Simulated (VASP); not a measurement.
# CdAg (P4/mmm) in VASP: notebook

One crystal, CdAg, is run at these levels: PBEsol; tasks: single point.

All numbers are computed with VASP 6.6.1; they aren't measurements. Logs are shortened: lines on timing, memory, paths and dates and some standing lists are left out, and cuts for length are marked.

### Step 1. The cell of the first run

It takes space group P4/mmm (No. 123, tetragonal). The conventional cell has a = 3.247 Å, b = 3.247 Å, c = 3.163 Å, α = 90.00°, β = 90.00°, γ = 90.00°. Around Cd (site symmetry 4/mmm) lie 8 Ag at 2.79 Å and 2 Cd at 3.16 Å. Ag (site symmetry 4/mmm) is surrounded by 8 Cd at 2.79 Å and 2 Ag at 3.16 Å.

### Step 2. Single point, PBEsol (strain -0.025 along x and y, -0.050 along z, atoms carried along)

INCAR

```
PREC = Accurate ; ENCUT = 520
EDIFF = 1E-6 ; ISMEAR = 0
SIGMA = 0.15 ; LREAL = False
LASPH = True ; NELM = 80
ALGO = Fast ; ISIF = 2
LWAVE = False ; LCHARG = True
GGA = PS ; LELF = True
LVHAR = True ; NBANDS = 18
```

KPOINTS

```
Automatic mesh
0
Gamma
  14 14 14
```

POSCAR

```
CdAg
1.0
    3.2467500000      0.0000000000      0.0000000000
    0.0000000000      3.2467500000      0.0000000000
    0.0000000000      0.0000000000      3.1635000000
Cd Ag
1 1
Direct
    0.5000000000      0.5000000000      0.5000000000
    0.0000000000      0.0000000000      0.0000000000
```

Potentials or basis: VASP PAW PBE potentials, release 64 (Cd, Ag).

Started as:

```
cat potpaw_PBE.64/Cd/POTCAR potpaw_PBE.64/Ag/POTCAR > POTCAR
mpirun -np 1 vasp_std > vasp.out
```

OUTCAR:

```text
PREC = Accurate
   ENCUT = 520
   EDIFF = 1E-6
   ISMEAR = 0
   LREAL = False
   LASPH = True
   NELM = 80
   ISIF = 2
   GGA = PS

 ion  position               nearest neighbor table
   1  0.500  0.500  0.500-   2 2.79   2 2.79   2 2.79   2 2.79   2 2.79   2 2.79   2 2.79   2 2.79

   2  0.000  0.000  0.000-   1 2.79   1 2.79   1 2.79   1 2.79   1 2.79   1 2.79   1 2.79   1 2.79

  LATTYP: Found a simple tetragonal cell.
 ALAT       =     3.2467500000
 C/A-ratio  =     0.9743589744

  Lattice vectors:

 A1 = (   3.2467500000,   0.0000000000,   0.0000000000)
 A2 = (   0.0000000000,   3.2467500000,   0.0000000000)
 A3 = (   0.0000000000,   0.0000000000,   3.1635000000)

Analysis of symmetry for initial positions (statically):
=====================================================================
 Subroutine PRICEL returns:
 Original cell was already a primitive cell.

 Routine SETGRP: Setting up the symmetry group for a
 simple tetragonal supercell.

 Subroutine GETGRP returns: Found 16 space group operations
 (whereof 16 operations were pure point group operations)
 out of a pool of 16 trial point group operations.

The static configuration has the point symmetry D_4h.

Analysis of symmetry for dynamics (positions and initial velocities):
=====================================================================
 Subroutine PRICEL returns:
 Original cell was already a primitive cell.

 Routine SETGRP: Setting up the symmetry group for a
 simple tetragonal supercell.

 Subroutine GETGRP returns: Found 16 space group operations
 (whereof 16 operations were pure point group operations)
 out of a pool of 16 trial point group operations.

The dynamic configuration has the point symmetry D_4h.

 Subroutine INISYM returns: Found 16 space group operations
 (whereof 16 operations are pure point group operations),
 and found     1 'primitive' translations

----------------------------------------------------------------------------------------

                                     Primitive cell

  volume of cell :      33.3477

  direct lattice vectors                    reciprocal lattice vectors
     3.246750000  0.000000000  0.000000000     0.308000308  0.000000000  0.000000000
     0.000000000  3.246750000  0.000000000     0.000000000  0.308000308  0.000000000
     0.000000000  0.000000000  3.163500000     0.000000000  0.000000000  0.316105579

  length of vectors
     3.246750000  3.246750000  3.163500000     0.308000308  0.308000308  0.316105579

  position of ions in fractional coordinates (direct lattice)
     0.500000000  0.500000000  0.500000000
     0.000000000  0.000000000  0.000000000

  ion indices of the primitive-cell ions
   primitive index   ion index
                 1           1
                 2           2

----------------------------------------------------------------------------------------

 KPOINTS: Automatic mesh

Automatic generation of k-mesh.
 Grid dimensions read from file:
 generate k-points for:   14   14   14

 Generating k-lattice:

  Cartesian coordinates                     Fractional coordinates (reciprocal lattice)
     0.022000022  0.000000000  0.000000000     0.071428571  0.000000000  0.000000000
     0.000000000  0.022000022  0.000000000     0.000000000  0.071428571  0.000000000
     0.000000000  0.000000000  0.022578970     0.000000000  0.000000000  0.071428571

  Length of vectors
     0.022000022  0.022000022  0.022578970

  Shift w.r.t. Gamma in fractional coordinates (k-lattice)
     0.000000000  0.000000000  0.000000000

 Subroutine IBZKPT returns following result:
 ===========================================

 Found    288 irreducible k-points:

 Following reciprocal coordinates:
            Coordinates               Weight
  0.000000  0.000000  0.000000      1.000000
  0.071429  0.000000  0.000000      4.000000
  0.142857  0.000000  0.000000      4.000000
  0.214286  0.000000  0.000000      4.000000
  0.285714  0.000000  0.000000      4.000000
  0.357143  0.000000  0.000000      4.000000
[... 16 lines left out ...]
  0.285714  0.214286  0.000000      8.000000
  0.357143  0.214286  0.000000      8.000000
 [... further k-points ...]
   k-points           NKPTS =    288   k-points in BZ     NKDIM =    288   number of bands    NBANDS=     18
   number of dos      NEDOS =    301   number of ions     NIONS =      2
   total plane-waves  NPLWV =  13824
   dimension x,y,z NGX =    24 NGY =   24 NGZ =   24
   dimension x,y,z NGXF=    48 NGYF=   48 NGZF=   48
   ions per type =               1   1
   NGX,Y,Z   is equivalent  to a cutoff of  12.29, 12.29, 12.61 a.u.
   NGXF,Y,Z  is equivalent  to a cutoff of  24.58, 24.58, 25.22 a.u.
 SYSTEM =  unknown system
   PREC   = accura    normal or accurate (medium, high low for compatibility)
   ISTART =      0    job   : 0-new  1-cont  2-samecut
   ICHARG =      2    charge: 1-file 2-atom 10-const
   ISPIN  =      1    spin polarized calculation?
   LNONCOLLINEAR =      F non collinear calculations
   LSORBIT =      F    spin-orbit coupling
   LASPH  =      T    aspherical Exc in radial PAW
   ENCUT  =  520.0 eV  38.22 Ry    6.18 a.u.   6.04  6.04  5.88*2*pi/ulx,y,z
   NELM   =     80;   NELMIN=  2; NELMDL= -5     # of ELM steps
   EDIFF  = 0.1E-05   stopping-criterion for ELM
   LREAL  =      F    real-space projection
   EDIFFG = 0.1E-04   stopping-criterion for IOM
   NSW    =      0    number of steps for IOM
   IBRION =     -1    ionic relax: 0-MD 1-quasi-New 2-CG
   NFREE  =      0    steps in history (QN), initial steepest desc. (CG)
   ISIF   =      2    stress and relaxation
   ISYM   =      2    0-nonsym 1-usesym 2-fastsym
   POTIM  = 0.5000    time-step for ionic-motion
   TEBEG  =    0.0;   TEEND  =   0.0 temperature during run
   PSTRESS=    0.0 pullay stress
   NELECT =      23.0000    total number of electrons
   NUPDOWN=      -1.0000    fix difference up-down
   EMIN   =  10.00;   EMAX   =-10.00  energy-range for DOS
   EFERMI =   0.00;   METHOD = LEGACY
   ISMEAR =     0;   SIGMA  =   0.15  broadening in eV -4-tet -1-fermi 0-gaus
   EFERMI_NEDOS =   21; number of points for ismear=-14 and -15
   IALGO  =     68    algorithm
   IMIX   =      4    mixing-type and parameters
     AMIX     =   0.40;   BMIX     =  1.00
     AMIX_MAG =   1.60;   BMIX_MAG =  1.00
  volume/ion in A,a.u.               =      16.67       112.52
  Fermi-wavevector in a.u.,A,eV,Ry     =   1.446424  2.733345 28.465322  2.092142
  Thomas-Fermi vector in A             =   2.564494
   LORBIT       =      0    0 simple, 1 ext, 2 COOP (PROOUT), +10 PAW based schemes
   GGA     = PS    functional components
   LHFCALC =     F    Hartree Fock is set to
   AEXX    =    0.0000 exact exchange contribution
   IVDW    =     0    specifies the selected vdW correction
   LEPSILON=     F    determine dielectric tensor
   LRPA    =     F    only Hartree local field effects (RPA)
 non-spin polarized calculation
 RMM-DIIS sequential band-by-band and
 Gauss-broadening in eV      SIGMA  =   0.15
  energy-cutoff  :      520.00
  volume of cell :       33.35
 maximum number of plane-waves:       924
   NGX = 13   NGY = 13   NGZ = 11

 number of electron      22.9999989 magnetization

 Free energy of the ion-electron system (eV)
  ---------------------------------------------------
  ext. energy  EPLUGINS =         0.00000000
  ---------------------------------------------------
  free energy    TOTEN  =        -4.56503702 eV

  energy without entropy =       -4.56039945  energy(sigma->0) =       -4.56271823

 E-fermi :   6.8372     XC(G=0): -12.6175

 val. band max:        6.8258305067   @ k =   0.5000   0.2143   0.5000
 cond. band min:       6.8486935712   @ k =   0.2857   0.0714   0.3571
 fundamental gap:      0.0228630645
 Fermi energy:         6.8372256211

 k-point     1 :       0.0000    0.0000    0.0000
  band No.  band energies     occupation
      1      -3.0500      2.00000
      2      -3.0222      2.00000
      3      -2.8421      2.00000
      4      -2.1433      2.00000
      5      -2.0811      2.00000
      6      -2.0811      2.00000
[... 10 lines left out ...]
     17      18.8089      0.00000
     18      23.9783      0.00000

 k-point     2 :       0.0714    0.0000    0.0000
  band No.  band energies     occupation
      1      -3.0331      2.00000
      2      -2.9930      2.00000
      3      -2.7557      2.00000
      4      -2.1491      2.00000
      5      -2.0873      2.00000
      6      -2.0729      2.00000
[... 10 lines left out ...]
     17      18.8254      0.00000
     18      23.6947      0.00000

 k-point     3 :       0.1429    0.0000    0.0000
  band No.  band energies     occupation
      1      -2.9885      2.00000
      2      -2.9123      2.00000
      3      -2.4937      2.00000
      4      -2.1651      2.00000
      5      -2.1045      2.00000
      6      -2.0495      2.00000
[... 10 lines left out ...]
     17      20.3203      0.00000
     18      23.0259      0.00000

 k-point     4 :       0.2143    0.0000    0.0000
  band No.  band energies     occupation
      1      -2.9241      2.00000
      2      -2.7965      2.00000
      3      -2.1880      2.00000
      4      -2.1290      2.00000
      5      -2.0626      2.00000
      6      -2.0152      2.00000
[... 375 lines left out ...]
      4      -2.2307      2.00000
      5      -2.0312      2.00000
      6      -1.1881      2.00000
[... 10 lines left out ...]
     17      22.0119      0.00000
     18      22.3382      0.00000

 k-point    23 :       0.2857    0.2143    0.0000
  band No.  band energies     occupation
      1      -2.7847      2.00000
      2      -2.5479      2.00000
      3      -2.3825      2.00000
      4      -2.2689      2.00000
      5      -2.0635      2.00000
      6      -0.6603      2.00000
[... 10 lines left out ...]
     17      21.6030      0.00000
     18      22.7343      0.00000

 k-point    24 :       0.3571    0.2143    0.0000
  band No.  band energies     occupation
      1      -2.7477      2.00000
      2      -2.6046      2.00000
      3      -2.2948      2.00000
      4      -2.2555      2.00000
      5      -2.1029      2.00000
      6      -0.0848      2.00000
[... 10 lines left out ...]
     17      20.9217      0.00000
     18      21.8268      0.00000

 [... further k-points ...]
[... 5 lines left out ...]
  --------------------------------------------------------------------------------------
  -------------------------------------------------------------------------------------
  Total        2.1821122      2.1821122      2.2969507      0.0000000     -0.0000000      0.0000000
  in kB      104.8388212    104.8388212    110.3561958      0.0000000     -0.0000000      0.0000000
  external PRESSURE =     106.6779461 kB  Pullay stress =       0.0000000 kB

 VOLUME and BASIS-vectors are now :
 -----------------------------------------------------------------------------
  energy-cutoff  :      520.00
  volume of cell :       33.35
      direct lattice vectors                 reciprocal lattice vectors
     3.246750000  0.000000000  0.000000000     0.308000308  0.000000000  0.000000000
     0.000000000  3.246750000  0.000000000     0.000000000  0.308000308  0.000000000
     0.000000000  0.000000000  3.163500000     0.000000000  0.000000000  0.316105579

 POSITION                                       TOTAL-FORCE (eV/Angst)
 -----------------------------------------------------------------------------------
      1.62338      1.62338      1.58175         0.000000      0.000000      0.000000
      0.00000      0.00000      0.00000         0.000000      0.000000      0.000000
 -----------------------------------------------------------------------------------
    total drift:                                0.000000      0.000000     -0.000000

  FREE ENERGIE OF THE ION-ELECTRON SYSTEM (eV)
  ---------------------------------------------------
  free  energy   TOTEN  =        -4.5650370231 eV

  energy  without entropy=       -4.5603994469  energy(sigma->0) =       -4.56271823
```

Wall time 53 s (1 thread of Intel Xeon Platinum 8488C (Sapphire Rapids), shared host); peak memory 0.28 GiB.

Results:

* Free energy: -4.5650 eV
* Pressure: 10.7 GPa
* Band gap on the k mesh: none (metal or under the smearing width)

Levels at points of the mesh, in eV from the Fermi level:
| k point | band 9 | band 10 | band 11 | band 12 | band 13 | band 14 | band 15 | band 16 |
| --- | --- | --- | --- | --- | --- | --- | --- | --- |
| (0.00, 0.00, 0.00) | -4.53 | -4.50 | -4.50 | 4.95 | 4.95 | 5.73 | 10.74 | 11.33 |
| (0.50, 0.00, 0.00) | -5.29 | -5.13 | -4.74 | -3.10 | 10.85 | 11.12 | 11.56 | 11.76 |
| (0.50, 0.50, 0.00) | -4.57 | -4.30 | -1.95 | -1.95 | 1.71 | 2.06 | 12.48 | 12.51 |
| (0.00, 0.00, 0.50) | -5.41 | -4.84 | -4.80 | -2.83 | 11.11 | 11.11 | 11.36 | 11.36 |
| (0.50, 0.00, 0.50) | -4.58 | -4.23 | -1.82 | -1.77 | 1.97 | 2.34 | 11.87 | 12.04 |
| (0.50, 0.50, 0.50) | -4.27 | -4.19 | 2.85 | 4.29 | 4.41 | 4.41 | 4.47 | 4.71 |

Caveat: the PAW data sets were made with another functional, which shifts forces and pressure a little.

### Step 3. Single point, PBEsol (strain -0.050 along x and y, +0.025 along z, atoms carried along)

INCAR

```
ALGO = Fast ; EDIFF = 1E-6
ENCUT = 520 ; GGA = PS
ISIF = 2 ; ISMEAR = 0
LASPH = True ; LCHARG = False
LREAL = False ; LWAVE = False
NBANDS = 18 ; NELM = 100
PREC = Accurate ; SIGMA = 0.15
```

KPOINTS

```
k-points
0
Gamma
  14 14 14
```

POSCAR

```
CdAg
1.0
    3.1635000000      0.0000000000      0.0000000000
    0.0000000000      3.1635000000      0.0000000000
    0.0000000000      0.0000000000      3.4132500000
Cd Ag
1 1
Direct
    0.5000000000      0.5000000000      0.5000000000
    0.0000000000      0.0000000000      0.0000000000
```

Potentials or basis: VASP PAW PBE potentials, release 64 (Cd, Ag).

Started as:

```
cat potpaw_PBE.64/Cd/POTCAR potpaw_PBE.64/Ag/POTCAR > POTCAR
mpirun -np 1 vasp_std > vasp.out
```

Wall time 65 s (1 thread of Intel Xeon Platinum 8488C (Sapphire Rapids), shared host); peak memory 0.29 GiB.

The run converged. Its results:

```
Free energy            : -4.6117 eV
Pressure               : 7.3 GPa
Band gap on the k mesh : none (metal or under the smearing width)
```

Levels at points of the mesh, in eV from the Fermi level:
```
           k point  band 9  band 10  band 11  band 12  band 13  band 14  band 15  band 16
(0.00, 0.00, 0.00)   -4.45    -4.45    -4.39     3.76     5.94     5.94     9.47    11.91
(0.50, 0.00, 0.00)   -5.15    -4.69    -4.67    -2.69     9.95    10.14    10.71    11.64
(0.50, 0.50, 0.00)   -4.56    -4.04    -1.43    -1.43     2.27     2.71    10.82    11.30
(0.00, 0.00, 0.50)   -5.12    -5.12    -4.56    -3.44    11.19    11.19    11.59    11.59
(0.50, 0.00, 0.50)   -4.47    -4.23    -1.94    -1.79     1.56     1.95    12.51    12.58
(0.50, 0.50, 0.50)   -4.26    -4.03     2.80     4.24     4.24     4.34     4.34     4.57
```

Caveat: the PAW data sets were made with another functional, which shifts forces and pressure a little.
